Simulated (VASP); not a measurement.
# Ca7W9O32 (a cell with a defect) in VASP: single point with PBEsol

Aim: the single point of Ca7W9O32 (a cell with a defect) with PBEsol.

Everything below comes from runs of VASP 6.6.1. Logs are shortened: lines on timing, memory, paths and dates and some standing lists are left out, and cuts for length are marked.

## 1. The cell of the first run

The cell holds a defect, 48 atoms: a = 7.384 Å, b = 11.253 Å, c = 10.442 Å, α = 90.00°, β = 134.95°, γ = 90.00°.

## 2. Single point, PBEsol

File INCAR:

```
SYSTEM = Ca7W9O32
PREC     = Accurate       ! precision mode
ENCUT    = 520            ! plane-wave cutoff, eV
EDIFF    = 1E-7           ! SCF threshold, eV
ISMEAR   = -1             ! smearing method
SIGMA    = 0.01           ! smearing width, eV
LREAL    = Auto         
LASPH    = .True.         ! aspherical terms in the spheres
NELM     = 60             ! most SCF steps
ALGO     = Normal         ! electronic algorithm
ISIF     = 2              ! what is computed and relaxed
LWAVE    = .False.        ! write WAVECAR
LCHARG   = .False.        ! write CHGCAR
GGA      = PS             ! functional
NELECT   = 384.0        
NBANDS   = 224            ! bands
KPAR     = 2            
NCORE    = 2
```

File KPOINTS:

```
Automatic mesh
0
Gamma
  2 2 2
  0.5 0.5 0.5
```

File POSCAR:

```
Ca7W9O32
1.0
    7.3832393447      0.0000000000     -0.0931477879
    0.0000000000     11.2531214420      0.0000000000
   -7.2837222309      0.0000000000      7.4824737548
Ca W O
7 9 32
Direct
    0.0198137424      0.3639668217      0.1319890604
    0.4945241310      0.8866036052      0.1126093581
    0.5003421766      0.1246862408      0.3752337474
   -0.0187912057      0.3639786965      0.6187725659
    0.5057665619      0.8866134712      0.6377686407
    0.0001164415      0.6254292790      0.8753803104
    0.5004334705      0.1259636860      0.8752167944
    0.0004554907      0.6252592926      0.3754067356
    0.0215341341      0.8675950913      0.1510405681
    0.5311509214      0.3833931347      0.1300272926
    0.0002959649      0.1252251086      0.3751670989
    0.5003723432      0.6359370973      0.3753412553
   -0.0212513449      0.8674480163      0.5993057661
    0.4699571460      0.3834805644      0.6206293865
    0.0003279647      0.1249922040      0.8751887160
    0.5003091394      0.6146161339      0.8754049238
    0.1679408802      0.2128508231      0.3422455320
    0.7103914967      0.6796144559      0.3342114658
    0.2900282599      0.6795601627      0.4163426666
    0.8326749295      0.2129887013      0.4079939696
    0.3580949669      0.3061617444      0.1628669729
    0.8710978650      0.7845665690      0.2065819566
    0.2154908887      0.7734677310      0.1410722663
    0.6717034636      0.2920749274      0.0822798345
    0.2573831472      0.9586855649      0.3395512710
    0.7927148938      0.4661354885      0.3362348536
    0.2083101717      0.4661609883      0.4144368606
    0.7430115722      0.9585964106      0.4108590971
    0.2840362278      0.5408828037      0.1894204592
    0.7669053340      0.0377182358      0.1745771542
    0.2452257025      0.0382609216      0.0731393576
    0.7925991303      0.5710755172      0.1265043683
    0.1509249855      0.2119384909      0.8280000127
    0.6555220858      0.7096830558      0.8445743021
    0.3448586913      0.7097378268      0.9059602192
    0.8499347091      0.2120625566      0.9224437157
    0.3291186675      0.2921590429      0.6681356887
    0.7847206235      0.7735136530      0.6094006385
    0.1294337299      0.7844083996      0.5439107012
    0.6426447086      0.3062129692      0.5874696760
    0.2177871595      0.9443427819      0.8053426490
    0.6843208019      0.4771669290      0.8249149269
    0.3167999711      0.4771116661      0.9257714312
    0.7824687176      0.9444519808      0.9449050512
    0.2082215378      0.5709867738      0.6242107071
    0.7552102872      0.0383103645      0.6772607927
    0.2334674132      0.0377209889      0.5757897990
    0.7165805264      0.5409132368      0.5613434103
```

Potentials or basis: VASP PAW PBE potentials, release 64 (Ca_sv, W_sv, O).

Launch:

```console
$ cat potpaw_PBE.64/Ca_sv/POTCAR potpaw_PBE.64/W_sv/POTCAR potpaw_PBE.64/O/POTCAR > POTCAR
$ mpirun -np 4 vasp_std > vasp.out
```

OUTCAR:

```text
SYSTEM = Ca7W9O32
   PREC = Accurate
   ENCUT = 520
   EDIFF = 1E-7
   ISMEAR = -1
   LREAL = Auto
   LASPH = .True.
   NELM = 60
   ISIF = 2
   GGA = PS
   NELECT = 384.0

 ion  position               nearest neighbor table
   1  0.020  0.364  0.132-  36 2.32  17 2.35  21 2.37  24 2.38  27 2.48  29 2.54
   2  0.495  0.887  0.113-  31 2.32  30 2.35  41 2.37  28 2.38  22 2.48  35 2.54
   3  0.500  0.125  0.375-  28 2.43  25 2.43  17 2.44  20 2.44  46 2.46  31 2.46
   4  0.981  0.364  0.619-  33 2.32  20 2.35  40 2.37  37 2.38  26 2.48  48 2.55
   5  0.506  0.887  0.638-  46 2.32  47 2.35  44 2.37  25 2.38  39 2.48  34 2.54
   6  0.000  0.625  0.875-  34 2.51  35 2.52  29 2.52  48 2.52
   7  0.500  0.126  0.875-  24 2.43  37 2.43  30 2.44  47 2.44  33 2.46  36 2.46
   8  0.000  0.625  0.375-  19 1.96  45 1.96  18 1.96  32 1.96  26 2.20  39 2.20  27 2.20  22 2.20

   9  0.022  0.868  0.151-  25 1.76  44 1.77  22 1.83  23 1.84
  10  0.531  0.383  0.130-  24 1.76  21 1.77  26 1.83  43 1.84
  11  0.000  0.125  0.375-  17 1.80  20 1.80  47 1.80  30 1.80
  12  0.500  0.636  0.375-  29 1.76  48 1.76  18 1.94  19 1.94  38 2.35  23 2.35
  13  0.979  0.867  0.599-  28 1.76  41 1.77  39 1.83  38 1.84
  14  0.470  0.383  0.621-  37 1.76  40 1.77  27 1.83  42 1.84
  15  0.000  0.125  0.875-  33 1.79  36 1.79  46 1.79  31 1.79
  16  0.500  0.615  0.875-  35 1.76  34 1.76  32 1.94  45 1.94  43 2.35  42 2.35
  17  0.168  0.213  0.342-  11 1.80   1 2.35   3 2.44
  18  0.710  0.680  0.334-  12 1.94   8 1.96
  19  0.290  0.680  0.416-  12 1.94   8 1.96
  20  0.833  0.213  0.408-  11 1.80   4 2.35   3 2.44
  21  0.358  0.306  0.163-  10 1.77   1 2.37
  22  0.871  0.785  0.207-   9 1.83   8 2.20   2 2.48
  23  0.215  0.773  0.141-   9 1.84  12 2.35
  24  0.672  0.292  0.082-  10 1.76   1 2.38   7 2.43
[... 10 lines left out ...]
  35  0.345  0.710  0.906-  16 1.76   6 2.52   2 2.54
  36  0.850  0.212  0.922-  15 1.79   1 2.32   7 2.46
  37  0.329  0.292  0.668-  14 1.76   4 2.38   7 2.43
  38  0.785  0.774  0.609-  13 1.84  12 2.35
  39  0.129  0.784  0.544-  13 1.83   8 2.20   5 2.48
  40  0.643  0.306  0.587-  14 1.77   4 2.37
  41  0.218  0.944  0.805-  13 1.77   2 2.37
  42  0.684  0.477  0.825-  14 1.84  16 2.35
  43  0.317  0.477  0.926-  10 1.84  16 2.35
  44  0.782  0.944  0.945-   9 1.77   5 2.37
  45  0.208  0.571  0.624-  16 1.94   8 1.96
  46  0.755  0.038  0.677-  15 1.79   5 2.32   3 2.46
  47  0.233  0.038  0.576-  11 1.80   5 2.35   7 2.44
  48  0.717  0.541  0.561-  12 1.76   6 2.52   4 2.55

  LATTYP: Found a simple monoclinic cell.
 ALAT       =     7.3838269029
 B/A-ratio  =     1.5240229206
 C/A-ratio  =     1.0008354971
 COS(beta)  =    -0.0008514261

  Lattice vectors:

 A1 = (   7.3832393447,   0.0000000000,  -0.0931477879)
 A2 = (   0.0000000000, -11.2531214420,   0.0000000000)
 A3 = (  -0.0995171138,   0.0000000000,  -7.3893259669)

Analysis of symmetry for initial positions (statically):
=====================================================================
 Subroutine PRICEL returns:
 Original cell was already a primitive cell.

 Routine SETGRP: Setting up the symmetry group for a
 simple monoclinic supercell.

 Subroutine GETGRP returns: Found  1 space group operations
 (whereof  1 operations were pure point group operations)
 out of a pool of  4 trial point group operations.

The static configuration has the point symmetry C_1 .

Analysis of symmetry for dynamics (positions and initial velocities):
=====================================================================
 Subroutine PRICEL returns:
 Original cell was already a primitive cell.

 Routine SETGRP: Setting up the symmetry group for a
 simple monoclinic supercell.

 Subroutine GETGRP returns: Found  1 space group operations
 (whereof  1 operations were pure point group operations)
 out of a pool of  4 trial point group operations.

The dynamic configuration has the point symmetry C_1 .

 Subroutine INISYM returns: Found  1 space group operations
 (whereof  1 operations are pure point group operations),
 and found     1 'primitive' translations

[... 69 lines left out ...]
                 4           4
                 5           5
                 6           6
[... 40 lines left out ...]
                47          47
                48          48

----------------------------------------------------------------------------------------

 KPOINTS: Automatic mesh

Automatic generation of k-mesh.
 Grid dimensions read from file:
 generate k-points for:    2    2    2

 Generating k-lattice:

  Cartesian coordinates                     Fractional coordinates (reciprocal lattice)
     0.068562974  0.000000000  0.066741786     0.500000000  0.000000000 -0.000000000
     0.000000000  0.044432116  0.000000000     0.000000000  0.500000000  0.000000000
     0.000853526  0.000000000  0.067653675     0.000000000  0.000000000  0.500000000

  Length of vectors
     0.095683580  0.044432116  0.067659059

  Shift w.r.t. Gamma in fractional coordinates (k-lattice)
     0.500000000  0.500000000  0.500000000

 Subroutine IBZKPT returns following result:
 ===========================================

 Found      4 irreducible k-points:

 Following reciprocal coordinates:
            Coordinates               Weight
  0.250000  0.250000  0.250000      2.000000
 -0.250000  0.250000 -0.250000      2.000000
 -0.250000  0.250000  0.250000      2.000000
  0.250000  0.250000 -0.250000      2.000000
   k-points           NKPTS =      4   k-points in BZ     NKDIM =      4   number of bands    NBANDS=    224
   number of dos      NEDOS =    301   number of ions     NIONS =     48
   total plane-waves  NPLWV = 376320
   dimension x,y,z NGX =    56 NGY =   84 NGZ =   80
   dimension x,y,z NGXF=   112 NGYF=  168 NGZF=  160
   ions per type =               7   9  32
   NGX,Y,Z   is equivalent  to a cutoff of  12.61, 12.41, 12.74 a.u.
   NGXF,Y,Z  is equivalent  to a cutoff of  25.22, 24.82, 25.47 a.u.
 SYSTEM =  Ca7W9O32
   PREC   = accura    normal or accurate (medium, high low for compatibility)
   ISTART =      0    job   : 0-new  1-cont  2-samecut
   ICHARG =      2    charge: 1-file 2-atom 10-const
   ISPIN  =      1    spin polarized calculation?
   LNONCOLLINEAR =      F non collinear calculations
   LSORBIT =      F    spin-orbit coupling
   LASPH  =      T    aspherical Exc in radial PAW
   ENCUT  =  520.0 eV  38.22 Ry    6.18 a.u.  13.73 20.92 19.42*2*pi/ulx,y,z
   NELM   =     60;   NELMIN=  2; NELMDL= -5     # of ELM steps
   EDIFF  = 0.1E-06   stopping-criterion for ELM
   LREAL  =      T    real-space projection
   EDIFFG = 0.1E-05   stopping-criterion for IOM
   NSW    =      0    number of steps for IOM
   IBRION =     -1    ionic relax: 0-MD 1-quasi-New 2-CG
   NFREE  =      0    steps in history (QN), initial steepest desc. (CG)
   ISIF   =      2    stress and relaxation
   ISYM   =      2    0-nonsym 1-usesym 2-fastsym
   POTIM  = 0.5000    time-step for ionic-motion
   TEBEG  =    0.0;   TEEND  =   0.0 temperature during run
   PSTRESS=    0.0 pullay stress
   NELECT =     384.0000    total number of electrons
   NUPDOWN=      -1.0000    fix difference up-down
   EMIN   =  10.00;   EMAX   =-10.00  energy-range for DOS
   EFERMI =   0.00;   METHOD = LEGACY
   ISMEAR =    -1;   SIGMA  =   0.01  broadening in eV -4-tet -1-fermi 0-gaus
   EFERMI_NEDOS =   21; number of points for ismear=-14 and -15
   IALGO  =     38    algorithm
   IMIX   =      4    mixing-type and parameters
     AMIX     =   0.40;   BMIX     =  1.00
     AMIX_MAG =   1.60;   BMIX_MAG =  1.00
  volume/ion in A,a.u.               =      12.79        86.33
  Fermi-wavevector in a.u.,A,eV,Ry     =   1.399971  2.645562 26.666316  1.959919
  Thomas-Fermi vector in A             =   2.522978
   LORBIT       =      0    0 simple, 1 ext, 2 COOP (PROOUT), +10 PAW based schemes
   GGA     = PS    functional components
   LHFCALC =     F    Hartree Fock is set to
   AEXX    =    0.0000 exact exchange contribution
   IVDW    =     0    specifies the selected vdW correction
   LEPSILON=     F    determine dielectric tensor
   LRPA    =     F    only Hartree local field effects (RPA)
 non-spin polarized calculation
  energy-cutoff  :      520.00
  volume of cell :      614.04
 maximum number of plane-waves:     16550
 NGX is ok and might be reduce to    54
   NGX = 27   NGY = 41   NGZ = 39

 number of electron     383.9999984 magnetization

 Free energy of the ion-electron system (eV)
  ---------------------------------------------------
  ext. energy  EPLUGINS =         0.00000000
  ---------------------------------------------------
  free energy    TOTEN  =      -445.56135755 eV

  energy without entropy =     -445.56135755  energy(sigma->0) =     -445.56135755

 E-fermi :   2.9270     XC(G=0): -10.8034

 val. band max:        2.5390124185   @ k =  -0.2500   0.2500   0.2500
 cond. band min:       4.5149959616   @ k =  -0.2500   0.2500   0.2500
 fundamental gap:      1.9759835431
 Fermi energy:         2.9269506192

 k-point     1 :       0.2500    0.2500    0.2500
  band No.  band energies     occupation
      1     -73.0849      2.00000
      2     -72.1596      2.00000
      3     -72.1593      2.00000
      4     -71.2772      2.00000
      5     -71.2771      2.00000
      6     -71.2748      2.00000
[... 817 lines left out ...]
    203       6.7723      0.00000
    204       6.7914      0.00000
 [bands above 204 left out]

------------------------ aborting loop because EDIFF is reached ----------------------------------------

  FORCE on cell =-STRESS in cart. coord.  units (eV):
  Direction    XX          YY          ZZ          XY          YZ          ZX
  --------------------------------------------------------------------------------------
  -------------------------------------------------------------------------------------
  Total      -43.4836227    -32.8598442    -43.5974605      0.0082388     -0.0007103     -0.0700920
  in kB     -113.4586831    -85.7388233   -113.7557119      0.0214969     -0.0018534     -0.1828859
  external PRESSURE =    -104.3177394 kB  Pullay stress =       0.0000000 kB

 VOLUME and BASIS-vectors are now :
 -----------------------------------------------------------------------------
  energy-cutoff  :      520.00
  volume of cell :      614.04
      direct lattice vectors                 reciprocal lattice vectors
     7.383239345  0.000000000 -0.093147788     0.137125949  0.000000000  0.133483572
     0.000000000 11.253121442  0.000000000     0.000000000  0.088864232  0.000000000
    -7.283722231  0.000000000  7.482473755     0.001707053  0.000000000  0.135307351

 POSITION                                       TOTAL-FORCE (eV/Angst)
 -----------------------------------------------------------------------------------
     -0.81508      4.09576      0.98576        -0.033345      0.186785     -0.017097
      2.83097      9.97706      0.79653        -0.017068     -0.187043      0.035832
      0.96105      1.40311      2.76107         0.000413      0.036479     -0.000316
      2.73753      4.09590      4.53855         0.039124      0.185957      0.010496
     -0.91113      9.97717      4.72498         0.021273     -0.186470     -0.034820
     -6.37517      7.03803      6.55000         0.001715      0.000524     -0.000175
[... 40 lines left out ...]
     -2.47015      0.42448      4.28659         0.014975     -0.252158      0.329296
      1.20202      6.08696      4.13349        -0.053967     -0.397949      0.355165
 -----------------------------------------------------------------------------------
    total drift:                               -0.001016     -0.006703     -0.001481

  FREE ENERGIE OF THE ION-ELECTRON SYSTEM (eV)
  ---------------------------------------------------
  free  energy   TOTEN  =      -445.5613575503 eV

  energy  without entropy=     -445.5613575503  energy(sigma->0) =     -445.56135755
```

Run time: 10 min. Hardware: 4 MPI ranks of AMD EPYC 7R13 (Zen 3), shared host; peak memory 0.57 GiB.

What came out:

```
Free energy   : -445.5614 eV
Largest force : 0.968 eV/Å
```

Forces on the atoms (eV/Å):
```
Ca  -0.033  0.187 -0.017
Ca  -0.017 -0.187  0.036
Ca   0.000  0.036  0.000
Ca   0.039  0.186  0.010
Ca   0.021 -0.186 -0.035
Ca   0.002  0.001  0.000
Ca  -0.001 -0.033 -0.002
W    0.001 -0.020 -0.001
W    0.092 -0.326 -0.019
W   -0.017  0.336 -0.091
W    0.001 -0.003 -0.001
W   -0.002  0.926 -0.001
W   -0.094 -0.325  0.018
W    0.017  0.337  0.096
W   -0.004 -0.003  0.003
W    0.002 -0.968 -0.003
O    0.329  0.247 -0.016
O   -0.190  0.115 -0.210
O    0.196  0.123  0.214
O   -0.331  0.249  0.020
O   -0.388 -0.381  0.065
O   -0.340 -0.372  0.123
O    0.245 -0.215 -0.013
O    0.317 -0.400 -0.088
O    0.089  0.399  0.313
O    0.125  0.370  0.334
O   -0.133  0.368 -0.334
O   -0.087  0.398 -0.312
O    0.059 -0.400 -0.358
O   -0.015 -0.254 -0.329
O    0.033 -0.217  0.321
O    0.216 -0.092 -0.201
O    0.332  0.217 -0.034
O    0.361  0.404  0.059
O   -0.361  0.398 -0.059
O   -0.330  0.217  0.031
O   -0.319 -0.403  0.090
O   -0.245 -0.219  0.014
O    0.336 -0.370 -0.124
O    0.384 -0.385 -0.063
O    0.064  0.385  0.383
O    0.011  0.217  0.243
O   -0.013  0.220 -0.243
O   -0.065  0.382 -0.380
O   -0.218 -0.092  0.199
O   -0.032 -0.217 -0.324
O    0.015 -0.252  0.329
O   -0.054 -0.398  0.355
```

Levels at points of the mesh, in eV from the Fermi level:
```
           k point  band 189  band 190  band 191  band 192  band 193  band 194  band 195  band 196
(0.25, 0.25, 0.25)     -0.62     -0.58     -0.52     -0.49      1.82      2.22      2.54      2.64
```

Caveat: the cell carries a net charge on a neutralising background, which shifts energy and pressure; the cell is charged against a uniform background, so pressure and absolute levels hang on convention; the PAW data sets were made with another functional, which shifts forces and pressure a little; spin-orbit coupling is left out, which moves the levels of the heavy elements.
